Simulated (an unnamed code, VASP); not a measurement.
# Cross-check of MoSe2 between VASP and the unnamed code, part 2 of 2

Wanted: the spread between two codes on one cell, functional and k mesh. The structure shown is the start of the unnamed-code relaxation below; VASP solves that cell, so the two are compared at the walk's first step. Other levels of theory on this material are compared in a session of their own.

VASP 6.6.1 and the unnamed code.

So far. Step 4 (Differences): The forces differ by 21 meV/Å r.m.s., which is 3.7 % of the r.m.s. force of 0.585 eV/Å (both taken over all components). Where the cell holds vacuum, a pressure given here is an average over it and none of the material.

## Step 5: unnamed code: relaxation, r2SCAN

Level of this step: the unnamed code beside VASP: Kohn-Sham DFT, plane waves, r2SCAN (unnamed code).

The two programs are compared at the cell with which this relaxation starts, whose forces are those of its first step.

The structure compared here is the start of the unnamed-code relaxation; VASP solves that cell, so the two are compared at the walk's first step.

The input, input.yaml:

```yaml
crystal:
  lattice:
    - [3.288, 0.0, 0.0]
    - [-1.644, 2.847491528, 0.0]
    - [0.0, 0.0, 19.225]
  atoms:
    - { symbol: Se, position: [0.666666667, 0.333333333, 0.583875163] }
    - { symbol: Mo, position: [0.333333333, 0.666666667, 0.5] }
    - { symbol: Se, position: [0.666666667, 0.333333333, 0.416124837] }
kpoints:
  mp_grid: { grid: [12, 12, 1] }
scf:
  occupations: { method: fermi_dirac, width: 0.02 }
  n_extra_bands: 8
hamiltonian:
  xc: r2scan
  pseudopotentials: { kind: paw }
output:
  forces: true
  write_potential: true
  volumetric_format: []
relax:
  f_tol: 0.01
  max_steps: 40
  cell: { fix: [c, alpha, beta] }
```

Command:

```sh
> dft run input.yaml --threads 4 --pin off --max-ram 8192MiB --backend cpu --events-out ev --progress --plain --runs-dir out
```

Numbers of over 12 decimals in the logs are rounded to 6 here.

The program printed:

```text
[...]
Crystal: 3 atoms, lattice volume = 179.995 Å³
Basis set: ecut = 500 eV, 4529 PW (Γ), exchange–correlation on 96×96×576 points (64 copies of the dense FFT grid, shifted against one another)
Bands: 31, of which v1, the nominal top of the filled ones, is band 23 counted from 1 (22 counted from 0)
Symmetry: 12 space group operations
[...]
--- Relaxed structure (4 steps of the walk, 4 accepted, 1 SCFs on fresh bases) ---
[...]
cell:  # Å, volume = 183.3056 Å³
    - [3.318099, 0, 0]
    - [-1.659050, 2.873558, 0]
    - [0, 0, 19.225]
  atoms:
    - { symbol: Se, position: [0.666667, 0.333333, 0.585996] }
    - { symbol: Mo, position: [0.333333, 0.666667, 0.5] }
    - { symbol: Se, position: [0.666667, 0.333333, 0.414004] }
[key lines of the parts left out:]
SCF converged after 10 iterations
Free energy (F): -15926.050522 eV
Fermi energy:    0.953034 eV
P = ⅓ Tr σ = 0.0219 GPa (0.219 kbar)
```

It took 25 s on 4 threads of Arm Neoverse V2, shared host; peak memory 0.86 GiB.

## Step 6: VASP: single point, r2SCAN, start cell

The same cell, functional, mesh and smearing now go to VASP, with its own data sets.

The input, INCAR:

```
SYSTEM = MoSe2
PREC = Accurate
ENCUT = 440
EDIFF = 1E-06
NELM = 120
ISMEAR = -1
SIGMA = 0.02
LREAL = .FALSE.
ALGO = Normal
METAGGA = R2SCAN
LASPH = .TRUE.
NBANDS = 19
LORBIT = 11
LWAVE = .FALSE.
LCHARG = .FALSE.
ISIF = 2
GGA_COMPAT = .FALSE.
EFERMI = MIDGAP
LMIXTAU = .TRUE.
KPAR = 2
```

The input, POSCAR:

```
MoSe2
1.0
    3.2880000000      0.0000000000      0.0000000000
   -1.6440000000      2.8474920000      0.0000000000
    0.0000000000      0.0000000000     19.2250000000
Se Mo
2 1
Direct
    0.6666666667      0.3333333333      0.5838751625
    0.6666666667      0.3333333333      0.4161248375
    0.3333333333      0.6666666667      0.5000000000
```

The input, KPOINTS:

```
Automatic mesh
0
Gamma
12 12 1
0 0 0
```

PAW data sets: Se and Mo_sv (PBE family, release 64).

Command:

```sh
> mpirun -np 2 vasp_std
```

The program printed:

```text
[banner, memory and clock lines left out]
running    2 mpi-ranks, on    1 nodes
[...]
|                                                                             |
|               ----> ADVICE to this user running VASP <----                  |
|                                                                             |
|     You enforced a specific xc type in the INCAR file but a different       |
|     [... a line on the potential file left out ...]
|     I HOPE YOU KNOW WHAT YOU ARE DOING!                                     |
|                                                                             |

 LDA part: xc-table for (None), standard interpolation
 POSCAR, INCAR and KPOINTS ok, starting setup
[...]
entering main loop
       N       E                     dE             d eps       ncg     rms          rms(c)
DAV:   1     0.905837564387E+02    0.90584E+02   -0.13007E+04   994   0.961E+02
DAV:   2    -0.569085376293E+02   -0.14749E+03   -0.14494E+03   983   0.223E+02
DAV:   3    -0.654521310798E+02   -0.85436E+01   -0.84927E+01   938   0.486E+01
DAV:   4    -0.655515836393E+02   -0.99453E-01   -0.99318E-01   893   0.558E+00
[...]
DAV:  62    -0.568411294269E+02   -0.20156E-04   -0.59498E-06   728   0.165E-02    0.354E-04
DAV:  63    -0.568411323945E+02   -0.29675E-05   -0.18582E-06   711   0.980E-03    0.255E-04
DAV:  64    -0.568411324439E+02   -0.49463E-07   -0.72579E-08   579   0.286E-03
   1 F= -.56841132E+02 E0= -.56841132E+02  d E =-.307582E-18
```

From OUTCAR (step 6):

```text
  Total        1.9778978      1.9778985      3.1677545      0.0000000     -0.0000000     -0.0000000
  in kB       17.6057192     17.6057250     28.1969043      0.0000000     -0.0000000     -0.0000000
  external PRESSURE =      21.1361161 kB  Pullay stress =       0.0000000 kB

 POSITION                                       TOTAL-FORCE (eV/Angst)
 -----------------------------------------------------------------------------------
      1.64400      0.94916     11.22500        -0.000000      0.000000      0.997107
      1.64400      0.94916      8.00000        -0.000000     -0.000000     -0.997107
     -0.00000      1.89833      9.61250         0.000000     -0.000000      0.000000
 -----------------------------------------------------------------------------------
    total drift:                                0.000001      0.000006      0.000000

  FREE ENERGIE OF THE ION-ELECTRON SYSTEM (eV)
  ---------------------------------------------------
  free  energy   TOTEN  =       -56.8411324439 eV

  energy  without entropy=      -56.8411324439  energy(sigma->0) =      -56.84113244

[... 1 part as in an earlier step ...]

[... 2 further parts left out ...]
[key lines of the parts left out:]
E-fermi :  -1.0033
```

## Step 7: Comparison

What differs besides the data sets and the points named for the pairs above, as far as they apply: VASP keeps PBE cores, the unnamed code makes them for the functional; the data sets hold 46 valence electrons in the unnamed code (on its default PAW (the set named soft_2) files) and 26 in VASP; the cutoff is 500 eV in the unnamed code and 440 eV in VASP. Total energies have different zeros and are not compared.

Forces (eV/Å; atoms numbered as in POSCAR):

```csv
atom,"unnamed code x, y, z","VASP x, y, z"
Se1,"0.000, 0.000, 0.953","0.000, 0.000, 0.997"
Se2,"0.000, 0.000, -0.953","0.000, 0.000, -0.997"
Mo3,"0.000, 0.000, 0.000","0.000, 0.000, 0.000"
```

The forces differ by 21 meV/Å r.m.s., which is 4.4 % of the r.m.s. force of 0.470 eV/Å (both taken over all components). Where the cell holds vacuum, a pressure given here is an average over it and none of the material.

## Step 8: What came out

- r.m.s. force difference (single point, PBE, start cell): 3.7 % of the r.m.s. force
- r.m.s. force difference (single point, r2SCAN, start cell): 4.4 % of the r.m.s. force

In words: The r.m.s. force difference is 4.4 % of the r.m.s. force (single point, r2SCAN, start cell), beyond the 3 % picked in this series as the mark of a large difference. The data sets hold unlike numbers of valence electrons (46 in the unnamed code and 26 in VASP), so part of the differences may come from the potentials. What causes the difference of the single point, PBE, start cell pair stays open here. What causes the difference of the single point, r2SCAN, start cell pair stays open here. 9 further pairs of this series are not shown here. How closely two codes agree says nothing of how well the functional describes the real material.

[Lines on the potential files, build, host, timing and source positions are cut from VASP's logs without a mark.]

[Logs are printed without paths, hosts, clocks, repeated set-up lines and the standing remarks that a program may print on its own settings, such as how far it seeks lower states.]

[Hosts, paths, dates, database ids (printed as entryN), source tags and the programs' standing remarks are cut or masked in the printed files.]

[VASP runs that did not converge can be left out without a line of their own.]
